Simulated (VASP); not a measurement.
# VClO (Pmmn) in VASP: further runs

The runs below take VClO through single point, with PBEsol+U.

Program: VASP 6.6.1. These are calculated values, not measurements. Logs are shortened: lines on timing, memory, paths and dates and some standing lists are left out, and cuts for length are marked.

**1. The cell of the first run**

It takes space group Pmmn (No. 59, orthorhombic). The conventional cell has a = 3.300 Å, b = 3.780 Å, c = 7.910 Å, α = 90.00°, β = 90.00°, γ = 90.00°. V (site symmetry mm2) has 4 O at 1.97 to 2.08 Å and 2 Cl at 2.36 Å within 2.6 Å. Within 3.1 Å of Cl (site symmetry mm2) lie 2 V at 2.36 Å and 1 O at 2.96 Å. O (site symmetry mm2) has 4 V at 1.97 to 2.08 Å and 4 O at 2.61 Å within 2.7 Å.

**2. Single point, PBEsol+U, collinear spin, ferromagnetic start**

Contents of INCAR:

```
PREC = Accurate
ENCUT = 520
EDIFF = 1E-6
ISMEAR = 0
SIGMA = 0.05
LREAL = F
LASPH = T
NELM = 150
ALGO = Normal
ISIF = 2
LWAVE = F
LCHARG = F
ISPIN = 2
MAGMOM = 2 2 0 0 0 0
LORBIT = 11
LMAXMIX = 4
LDAU = T
LDAUTYPE = 1
LDAUL = 2 -1 -1
LDAUU = 4 0 0
LDAUJ = 0.7 0 0
LDAUPRINT = 1
GGA = PS
NBANDS = 39
```

Contents of KPOINTS:

```
Automatic mesh
0
Gamma
  6 5 3
```

Contents of POSCAR:

```
VClO
1.0
    3.2999995500      0.0000000000      0.0000000000
    0.0000000000      3.7799994900      0.0000000000
    0.0000000000      0.0000000000      7.9099989300
V Cl O
2 2 2
Direct
    0.0000000000      0.5000000000      0.1148000000
    0.5000000000      0.0000000000      0.8852000000
    0.5000000000      0.5000000000      0.3279000000
    0.0000000000      0.0000000000      0.6721000000
    0.5000000000      0.5000000000      0.9542000000
    0.0000000000      0.0000000000      0.0458000000
```

Potentials or basis: VASP PAW PBE potentials, release 64 (V_sv, Cl, O).

On the command line:

```
$ cat potpaw_PBE.64/V_sv/POTCAR potpaw_PBE.64/Cl/POTCAR potpaw_PBE.64/O/POTCAR > POTCAR
$ mpirun -np 1 vasp_std > vasp.out
```

OUTCAR:

```text
PREC = Accurate
   ENCUT = 520
   EDIFF = 1E-6
   ISMEAR = 0
   LREAL = F
   LASPH = T
   NELM = 150
   ISIF = 2
   ISPIN = 2
   LORBIT = 11
   GGA = PS

 ion  position               nearest neighbor table
   1  0.000  0.500  0.115-   6 1.97   6 1.97   5 2.08   5 2.08   3 2.36   3 2.36
   2  0.500  0.000  0.885-   5 1.97   5 1.97   6 2.08   6 2.08   4 2.36   4 2.36
   3  0.500  0.500  0.328-   1 2.36   1 2.36
   4  0.000  0.000  0.672-   2 2.36   2 2.36
   5  0.500  0.500  0.954-   2 1.97   2 1.97   1 2.08   1 2.08
   6  0.000  0.000  0.046-   1 1.97   1 1.97   2 2.08   2 2.08

  LATTYP: Found a simple orthorhombic cell.
 ALAT       =     3.2999995500
 B/A-ratio  =     1.1454545471
 C/A-ratio  =     2.3969696996

  Lattice vectors:

 A1 = (   3.2999995500,   0.0000000000,   0.0000000000)
 A2 = (   0.0000000000,   3.7799994900,   0.0000000000)
 A3 = (   0.0000000000,   0.0000000000,   7.9099989300)

Analysis of symmetry for initial positions (statically):
=====================================================================
 Subroutine PRICEL returns:
 Original cell was already a primitive cell.

 Routine SETGRP: Setting up the symmetry group for a
 simple orthorhombic supercell.

 Subroutine GETGRP returns: Found  8 space group operations
 (whereof  4 operations were pure point group operations)
 out of a pool of  8 trial point group operations.

The static configuration has the point symmetry C_2v.
 The point group associated with its full space group is D_2h.

Analysis of symmetry for dynamics (positions and initial velocities):
=====================================================================
 Subroutine PRICEL returns:
 Original cell was already a primitive cell.

 Routine SETGRP: Setting up the symmetry group for a
 simple orthorhombic supercell.

 Subroutine GETGRP returns: Found  8 space group operations
 (whereof  4 operations were pure point group operations)
 out of a pool of  8 trial point group operations.

The dynamic configuration has the point symmetry C_2v.
 The point group associated with its full space group is D_2h.

Analysis of structural, dynamic, and magnetic symmetry:
=====================================================================
 Subroutine PRICEL returns:
 Original cell was already a primitive cell.

 Routine SETGRP: Setting up the symmetry group for a
 simple orthorhombic supercell.

 Subroutine GETGRP returns: Found  8 space group operations
 (whereof  4 operations were pure point group operations)
 out of a pool of  8 trial point group operations.

The overall configuration has the point symmetry C_2v.
 The point group associated with its full space group is D_2h.

 Subroutine INISYM returns: Found  8 space group operations
 (whereof  4 operations are pure point group operations),
 and found     1 'primitive' translations

----------------------------------------------------------------------------------------

                                     Primitive cell

  volume of cell :      98.6693

  direct lattice vectors                    reciprocal lattice vectors
     3.299999550  0.000000000  0.000000000     0.303030344  0.000000000  0.000000000
     0.000000000  3.779999490  0.000000000     0.000000000  0.264550300  0.000000000
     0.000000000  0.000000000  7.909998930     0.000000000  0.000000000  0.126422267

  length of vectors
     3.299999550  3.779999490  7.909998930     0.303030344  0.264550300  0.126422267
[... 157 lines left out ...]
  o =  0.1769  v =  0.0000  0.0000  0.0000  0.0000  0.0000  0.0000  0.0000  0.0000  1.0000  0.0000      0.0000  0.0000  0.0000  0.0000  0.0000  0.0000  0.0000  0.0000  0.0000  0.0000
  o =  0.2010  v =  0.0000  0.0000  0.0000  0.0000  0.0000  0.0000  0.0000  0.4118 -0.0000  0.9113      0.0000  0.0000  0.0000  0.0000  0.0000  0.0000  0.0000  0.0000  0.0000  0.0000
  o =  0.2093  v =  0.0000  0.0000  0.0000  1.0000  0.0000  0.0000  0.0000  0.0000  0.0000  0.0000      0.0000  0.0000  0.0000  0.0000  0.0000  0.0000  0.0000  0.0000  0.0000  0.0000
  o =  0.2215  v =  0.0000  0.0000 -0.2242  0.0000 -0.9745  0.0000  0.0000  0.0000  0.0000  0.0000      0.0000  0.0000  0.0000  0.0000  0.0000  0.0000  0.0000  0.0000  0.0000  0.0000
  o =  0.9181  v =  0.0000  0.0000 -0.9745  0.0000  0.2242  0.0000  0.0000  0.0000  0.0000  0.0000      0.0000  0.0000  0.0000  0.0000  0.0000  0.0000  0.0000  0.0000  0.0000  0.0000
  o =  0.9262  v =  1.0000  0.0000  0.0000  0.0000  0.0000  0.0000  0.0000  0.0000  0.0000  0.0000      0.0000  0.0000  0.0000  0.0000  0.0000  0.0000  0.0000  0.0000  0.0000  0.0000

atom =   2  type =  1  l = 2

 onsite density matrix

spin component  1

  0.9262  0.0000  0.0000  0.0000  0.0000
  0.0000  0.1062  0.0000  0.0000  0.0000
  0.0000  0.0000  0.8831  0.0000 -0.1522
  0.0000  0.0000  0.0000  0.2093  0.0000
  0.0000  0.0000 -0.1522  0.0000  0.2565

spin component  2

  0.0435  0.0000  0.0000  0.0000  0.0000
  0.0000  0.0833  0.0000  0.0000  0.0000
[... 9 lines left out ...]
  o =  0.1062  v =  0.0000  1.0000  0.0000  0.0000  0.0000  0.0000  0.0000  0.0000  0.0000  0.0000      0.0000  0.0000  0.0000  0.0000  0.0000  0.0000  0.0000  0.0000  0.0000  0.0000
  o =  0.1769  v =  0.0000  0.0000  0.0000  0.0000  0.0000  0.0000  0.0000  0.0000 -1.0000  0.0000      0.0000  0.0000  0.0000  0.0000  0.0000  0.0000  0.0000  0.0000  0.0000  0.0000
  o =  0.2010  v =  0.0000  0.0000  0.0000  0.0000  0.0000  0.0000  0.0000 -0.4118  0.0000 -0.9113      0.0000  0.0000  0.0000  0.0000  0.0000  0.0000  0.0000  0.0000  0.0000  0.0000
  o =  0.2093  v =  0.0000  0.0000  0.0000  1.0000  0.0000  0.0000  0.0000  0.0000  0.0000  0.0000      0.0000  0.0000  0.0000  0.0000  0.0000  0.0000  0.0000  0.0000  0.0000  0.0000
  o =  0.2215  v =  0.0000  0.0000 -0.2242  0.0000 -0.9745  0.0000  0.0000  0.0000  0.0000  0.0000      0.0000  0.0000  0.0000  0.0000  0.0000  0.0000  0.0000  0.0000  0.0000  0.0000
  o =  0.9181  v =  0.0000  0.0000 -0.9745  0.0000  0.2242  0.0000  0.0000  0.0000  0.0000  0.0000      0.0000  0.0000  0.0000  0.0000  0.0000  0.0000  0.0000  0.0000  0.0000  0.0000
  o =  0.9262  v =  1.0000  0.0000  0.0000  0.0000  0.0000  0.0000  0.0000  0.0000  0.0000  0.0000      0.0000  0.0000  0.0000  0.0000  0.0000  0.0000  0.0000  0.0000  0.0000  0.0000

 number of electron      51.9999993 magnetization       4.0000150

 Free energy of the ion-electron system (eV)
  ---------------------------------------------------
  ext. energy  EPLUGINS =         0.00000000
  ---------------------------------------------------
  free energy    TOTEN  =       -40.86971554 eV

  energy without entropy =      -40.86971554  energy(sigma->0) =      -40.86971554

 E-fermi :   3.5422     XC(G=0):  -9.9366

 val. band max:        3.2972897860   @ k =   0.5000   0.4000   0.0000
 cond. band min:       5.0408274025   @ k =   0.5000   0.4000   0.3333
 fundamental gap:      1.7435376165
 Fermi energy:         3.5422035535

 spin component 1

 k-point     1 :       0.0000    0.0000    0.0000
  band No.  band energies     occupation
      1     -61.3035      1.00000
      2     -61.2798      1.00000
      3     -35.3832      1.00000
      4     -35.3669      1.00000
      5     -35.2932      1.00000
      6     -35.2837      1.00000
[... 973 lines left out ...]
     37      12.0778      0.00000
     38      12.0778      0.00000
 Fermi energy:         3.5422035535

 spin component 2

 k-point     1 :       0.0000    0.0000    0.0000
  band No.  band energies     occupation
      1     -59.4433      1.00000
      2     -59.4178      1.00000
      3     -33.7456      1.00000
      4     -33.6558      1.00000
      5     -33.6330      1.00000
      6     -33.5315      1.00000
[... 973 lines left out ...]
     37      12.5654      0.00000
     38      12.5654      0.00000
 [bands above 38 left out]

------------------------ aborting loop because EDIFF is reached ----------------------------------------

  FORCE on cell =-STRESS in cart. coord.  units (eV):
  Direction    XX          YY          ZZ          XY          YZ          ZX
  --------------------------------------------------------------------------------------
  -------------------------------------------------------------------------------------
  Total        2.2909972      2.0849319      1.8695239      0.0000000      0.0000000      0.0000000
  in kB       37.2008696     33.8548119     30.3570488      0.0000000      0.0000000      0.0000000
  external PRESSURE =      33.8042434 kB  Pullay stress =       0.0000000 kB

 VOLUME and BASIS-vectors are now :
 -----------------------------------------------------------------------------
  energy-cutoff  :      520.00
  volume of cell :       98.67
      direct lattice vectors                 reciprocal lattice vectors
     3.299999550  0.000000000  0.000000000     0.303030344  0.000000000  0.000000000
     0.000000000  3.779999490  0.000000000     0.000000000  0.264550300  0.000000000
     0.000000000  0.000000000  7.909998930     0.000000000  0.000000000  0.126422267

 POSITION                                       TOTAL-FORCE (eV/Angst)
 -----------------------------------------------------------------------------------
      0.00000      1.89000      0.90807         0.000000      0.000000      0.055442
      1.65000      0.00000      7.00193         0.000000      0.000000     -0.055442
      1.65000      1.89000      2.59369         0.000000      0.000000      0.275955
      0.00000      0.00000      5.31631         0.000000      0.000000     -0.275955
      1.65000      1.89000      7.54772         0.000000      0.000000      0.043568
      0.00000      0.00000      0.36228         0.000000      0.000000     -0.043568
 -----------------------------------------------------------------------------------
    total drift:                                0.000000      0.000000      0.000000

  FREE ENERGIE OF THE ION-ELECTRON SYSTEM (eV)
  ---------------------------------------------------
  free  energy   TOTEN  =       -40.8697155400 eV

  energy  without entropy=      -40.8697155400  energy(sigma->0) =      -40.86971554

 total charge

# of ion       s       p       d       tot
------------------------------------------
    1        2.233   6.228   2.897  11.358
    2        2.233   6.228   2.897  11.358
    3        1.592   3.537   0.000   5.129
    4        1.592   3.537   0.000   5.129
    5        1.553   3.517   0.000   5.070
    6        1.553   3.517   0.000   5.070
--------------------------------------------------
tot         10.754  26.564   5.793  43.112

 magnetization (x)

# of ion       s       p       d       tot
------------------------------------------
    1        0.019   0.015   1.833   1.867
    2        0.019   0.015   1.833   1.867
    3        0.000  -0.002   0.000  -0.002
    4        0.000  -0.002   0.000  -0.002
    5       -0.002   0.011   0.000   0.010
    6       -0.002   0.011   0.000   0.010
--------------------------------------------------
tot          0.036   0.048   3.666   3.750
```

Run time: 1.9 min. Hardware: 1 thread of Intel Xeon 6975P-C (Granite Rapids), shared host; peak memory 0.32 GiB.

What came out:

```yaml
Free_energy: -40.8697 eV
Pressure: 3.4 GPa
Largest_force: 0.276 eV/Å
Band_gap_on_the_k_mesh: 1.74 eV (least direct gap 1.75 eV)
Net_moment: 4.00 μB per cell
Site_moments: V +1.87; Cl -0.00; O +0.01 μB
Valence_electrons_inside_the_program's_atomic_spheres: V 11.36; Cl 5.13; O 5.07
```

Forces in eV/Å, atoms in the order of the input:
```
V    0.000  0.000  0.055
V    0.000  0.000 -0.055
Cl   0.000  0.000  0.276
Cl   0.000  0.000 -0.276
O    0.000  0.000  0.044
O    0.000  0.000 -0.044
```

Eigenvalues of the final occupation matrices:
```
    site  spin  trace               eigenvalues
site 1 d     1   2.38  0.11 0.21 0.22 0.92 0.93
site 1 d     2   0.54  0.04 0.04 0.08 0.18 0.20
site 2 d     1   2.38  0.11 0.21 0.22 0.92 0.93
site 2 d     2   0.54  0.04 0.04 0.08 0.18 0.20
```

Caveat: the cell stands under pressure; the PAW data sets were made with another functional, which shifts forces and pressure a little. The state reached can hang on the start; a lower one may exist.

**3. Single point, PBEsol+U, collinear spin, ferromagnetic start**

Contents of INCAR:

```
SYSTEM = VClO
PREC = Accurate
ENCUT = 520
EDIFF = 1E-7
ISMEAR = 0
SIGMA = 0.05
LREAL = .FALSE.
LASPH = .TRUE.
NELM = 150
ALGO = Normal
ISIF = 2
LWAVE = .FALSE.
LCHARG = .FALSE.
ISPIN = 2
MAGMOM = 1.64 1.64 0 0 0.02 0.02
LORBIT = 11
LMAXMIX = 4
LDAU = .TRUE.
LDAUTYPE = 1
LDAUL = 2 -1 -1
LDAUU = 4 0 0
LDAUJ = 0.7 0 0
LDAUPRINT = 1
GGA = PS
NBANDS = 39
```

Contents of KPOINTS:

```
Automatic mesh
0
G
  6 5 3
  0 0 0
```

POSCAR is that of step 2.

Potentials or basis: VASP PAW PBE potentials, release 64 (V_sv, Cl, O).

On the command line:

```
$ cat potpaw_PBE.64/V_sv/POTCAR potpaw_PBE.64/Cl/POTCAR potpaw_PBE.64/O/POTCAR > POTCAR
$ mpirun -np 1 vasp_std > vasp.out
```

It took 2.5 min on 1 thread of Intel Xeon 6975P-C (Granite Rapids), shared host; peak memory 0.32 GiB.

The run converged. Its results:

```
Free energy                                           : -40.8697 eV
Pressure                                              : 3.4 GPa
Largest force                                         : 0.276 eV/Å
Band gap on the k mesh                                : 1.74 eV (least direct gap 1.75 eV)
Net moment                                            : 4.00 μB per cell
Site moments                                          : V +1.87; Cl -0.00; O +0.01 μB
Valence electrons inside the program's atomic spheres : V 11.36; Cl 5.13; O 5.07
```

Forces on the atoms (eV/Å):
```
V    0.000  0.000  0.055
V    0.000  0.000 -0.055
Cl   0.000  0.000  0.276
Cl   0.000  0.000 -0.276
O    0.000  0.000  0.044
O    0.000  0.000 -0.044
```

Stress tensor (GPa, compression positive):
```
3.73 0.00 0.00
0.00 3.40 0.00
0.00 0.00 3.05
```

Levels at points of the mesh, in eV from the valence-band top:
Spin up:
```csv
k point,band 26,band 27,band 28,band 29,band 30,band 31
"(0.00, 0.00, 0.00)",-1.46,-0.99,-0.41,2.77,3.09,3.43
"(0.50, 0.00, 0.00)",-0.38,-0.31,-0.31,2.44,2.44,3.49
```
Spin down:
```
           k point  band 20  band 21  band 22  band 23  band 24  band 25  band 26  band 27  band 28  band 29
(0.00, 0.00, 0.00)    -2.15    -2.07    -1.88    -1.74    -1.40     3.37     3.58     3.77     3.83     3.88
(0.50, 0.00, 0.00)    -2.85    -2.47    -2.47    -1.57    -1.57     3.23     3.23     4.13     4.13     4.27
```

Eigenvalues of the final occupation matrices:
```
    site  spin  trace               eigenvalues
site 1 d     1   2.38  0.11 0.21 0.22 0.92 0.93
site 1 d     2   0.54  0.04 0.04 0.08 0.18 0.20
site 2 d     1   2.38  0.11 0.21 0.22 0.92 0.93
site 2 d     2   0.54  0.04 0.04 0.08 0.18 0.20
```

Caveat: the cell stands under pressure; the PAW data sets were made with another functional, which shifts forces and pressure a little. A k mesh can miss the band edges.

**4. Single point, PBEsol+U, collinear spin, antiferromagnetic start**

Contents of INCAR:

```
  PREC = Accurate
  ENCUT = 520
  EDIFF = 1E-6
  ISMEAR = 0
  SIGMA = 0.05
  LREAL = False
  LASPH = True
  NELM = 150
  ALGO = Normal
  ISIF = 2
  LWAVE = False
  LCHARG = False
  ISPIN = 2
  MAGMOM = 1.62 -1.62 0 0 0 0
  LORBIT = 11
  LMAXMIX = 4
  LDAU = True
  LDAUTYPE = 1
  LDAUL = 2 -1 -1
  LDAUU = 4 0 0
  LDAUJ = 0.7 0 0
  LDAUPRINT = 1
  GGA = PS
  NBANDS = 39
```

Contents of KPOINTS:

```
Automatic mesh
0
Gamma
  6 5 3
```

POSCAR is that of step 3.

On the command line:

```
$ cat potpaw_PBE.64/V_sv/POTCAR potpaw_PBE.64/Cl/POTCAR potpaw_PBE.64/O/POTCAR > POTCAR
$ mpirun -np 1 vasp_std > vasp.out
```

Wall time 3 min (1 thread of Intel Xeon 8481C, shared host); peak memory 0.32 GiB.

It converged, with:

| Quantity | Value |
| --- | --- |
| Free energy | -40.8562 eV |
| Pressure | 3.4 GPa |
| Largest force | 0.271 eV/Å |
| Band gap on the k mesh | 1.76 eV |
| Net moment | 0.00 μB per cell |
| Site moments | V +1.83, -1.83; Cl -0.00, +0.00; O +0.01, -0.01 μB |
| Valence electrons inside the program's atomic spheres | V 11.36; Cl 5.13; O 5.07 |

Forces on the atoms (eV/Å):
```
V    0.000  0.000 -0.012
V    0.000  0.000  0.012
Cl   0.000  0.000  0.271
Cl   0.000  0.000 -0.271
O    0.000  0.000  0.079
O    0.000  0.000 -0.079
```

Stress tensor (GPa, compression positive):
```
3.79 0.00 0.00
0.00 3.61 0.00
0.00 0.00 2.76
```

Levels at points of the mesh, in eV from the valence-band top:
Spin up:
| k point | band 22 | band 23 | band 24 | band 25 | band 26 | band 27 | band 28 | band 29 | band 30 | band 31 |
| --- | --- | --- | --- | --- | --- | --- | --- | --- | --- | --- |
| (0.00, 0.00, 0.00) | -2.04 | -1.93 | -1.45 | -1.44 | -0.85 | 2.90 | 3.35 | 3.70 | 3.92 | 4.11 |
| (0.50, 0.00, 0.00) | -2.54 | -2.04 | -1.60 | -0.41 | -0.32 | 2.44 | 3.18 | 3.49 | 3.99 | 4.08 |
Spin down:
```tsv
k point	band 22	band 23	band 24	band 25	band 26	band 27	band 28	band 29	band 30	band 31
(0.00, 0.00, 0.00)	-2.04	-1.93	-1.45	-1.44	-0.85	2.90	3.35	3.70	3.92	4.11
(0.50, 0.00, 0.00)	-2.54	-2.04	-1.60	-0.41	-0.32	2.44	3.18	3.49	3.99	4.08
```

Eigenvalues of the final occupation matrices:
```tsv
site	spin	trace	eigenvalues
site 1 d	1	2.37	0.10 0.20 0.22 0.92 0.93
site 1 d	2	0.55	0.04 0.04 0.09 0.19 0.20
site 2 d	1	0.55	0.04 0.04 0.09 0.19 0.20
site 2 d	2	2.37	0.10 0.20 0.22 0.92 0.93
```

Caveat: the cell stands under pressure; the PAW data sets were made with another functional, which shifts forces and pressure a little. A k mesh can miss the band edges.

**5. Single point, PBEsol+U, collinear spin, ferromagnetic start**

Contents of INCAR:

```
SYSTEM = VClO
PREC = Accurate ; ENCUT = 520
EDIFF = 1E-7 ; ISMEAR = 0
SIGMA = 0.05 ; LREAL = .FALSE.
LASPH = .TRUE. ; NELM = 150
ALGO = Normal ; ISIF = 2
LWAVE = .FALSE. ; LCHARG = .FALSE.
ISPIN = 2 ; MAGMOM = 1.49 1.49 0 0 0.01 0.01
LORBIT = 11 ; LMAXMIX = 4
LDAU = .TRUE. ; LDAUTYPE = 1
LDAUL = 2 -1 -1 ; LDAUU = 4 0 0
LDAUJ = 0.7 0 0 ; LDAUPRINT = 1
GGA = PS ; NBANDS = 39
```

Contents of KPOINTS:

```
Automatic mesh
0
G
  6 5 3
  0 0 0
```

POSCAR is that of step 4.

On the command line:

```
$ cat potpaw_PBE.64/V_sv/POTCAR potpaw_PBE.64/Cl/POTCAR potpaw_PBE.64/O/POTCAR > POTCAR
$ mpirun -np 1 vasp_std > vasp.out
```

Run time: 3.2 min. Hardware: 1 thread of Intel Xeon 8481C, shared host; peak memory 0.32 GiB.

It converged, with:

| Quantity | Value |
| --- | --- |
| Free energy | -40.8697 eV |
| Pressure | 3.4 GPa |
| Largest force | 0.276 eV/Å |
| Band gap on the k mesh | 1.74 eV (least direct gap 1.75 eV) |
| Net moment | 4.00 μB per cell |
| Site moments | V +1.87; Cl -0.00; O +0.01 μB |
| Valence electrons inside the program's atomic spheres | V 11.36; Cl 5.13; O 5.07 |

Forces on the atoms (eV/Å):
```
V    0.000  0.000  0.055
V    0.000  0.000 -0.055
Cl   0.000  0.000  0.276
Cl   0.000  0.000 -0.276
O    0.000  0.000  0.044
O    0.000  0.000 -0.044
```

Stress tensor (GPa, compression positive):
```
3.73 0.00 0.00
0.00 3.40 0.00
0.00 0.00 3.05
```

Levels at points of the mesh, in eV from the valence-band top:
Spin up:
```
           k point  band 26  band 27  band 28  band 29  band 30  band 31
(0.00, 0.00, 0.00)    -1.46    -0.99    -0.41     2.77     3.09     3.43
(0.50, 0.00, 0.00)    -0.38    -0.31    -0.31     2.44     2.44     3.49
```
Spin down:
```
           k point  band 20  band 21  band 22  band 23  band 24  band 25  band 26  band 27  band 28  band 29
(0.00, 0.00, 0.00)    -2.15    -2.07    -1.88    -1.74    -1.40     3.37     3.58     3.77     3.83     3.88
(0.50, 0.00, 0.00)    -2.85    -2.47    -2.47    -1.57    -1.57     3.23     3.23     4.13     4.13     4.27
```

Eigenvalues of the final occupation matrices:
| site | spin | trace | eigenvalues |
| --- | --- | --- | --- |
| site 1 d | 1 | 2.38 | 0.11 0.21 0.22 0.92 0.93 |
| site 1 d | 2 | 0.54 | 0.04 0.04 0.08 0.18 0.20 |
| site 2 d | 1 | 2.38 | 0.11 0.21 0.22 0.92 0.93 |
| site 2 d | 2 | 0.54 | 0.04 0.04 0.08 0.18 0.20 |

Caveat: the cell stands under pressure; the PAW data sets were made with another functional, which shifts forces and pressure a little. The state reached can hang on the start; a lower one may exist.
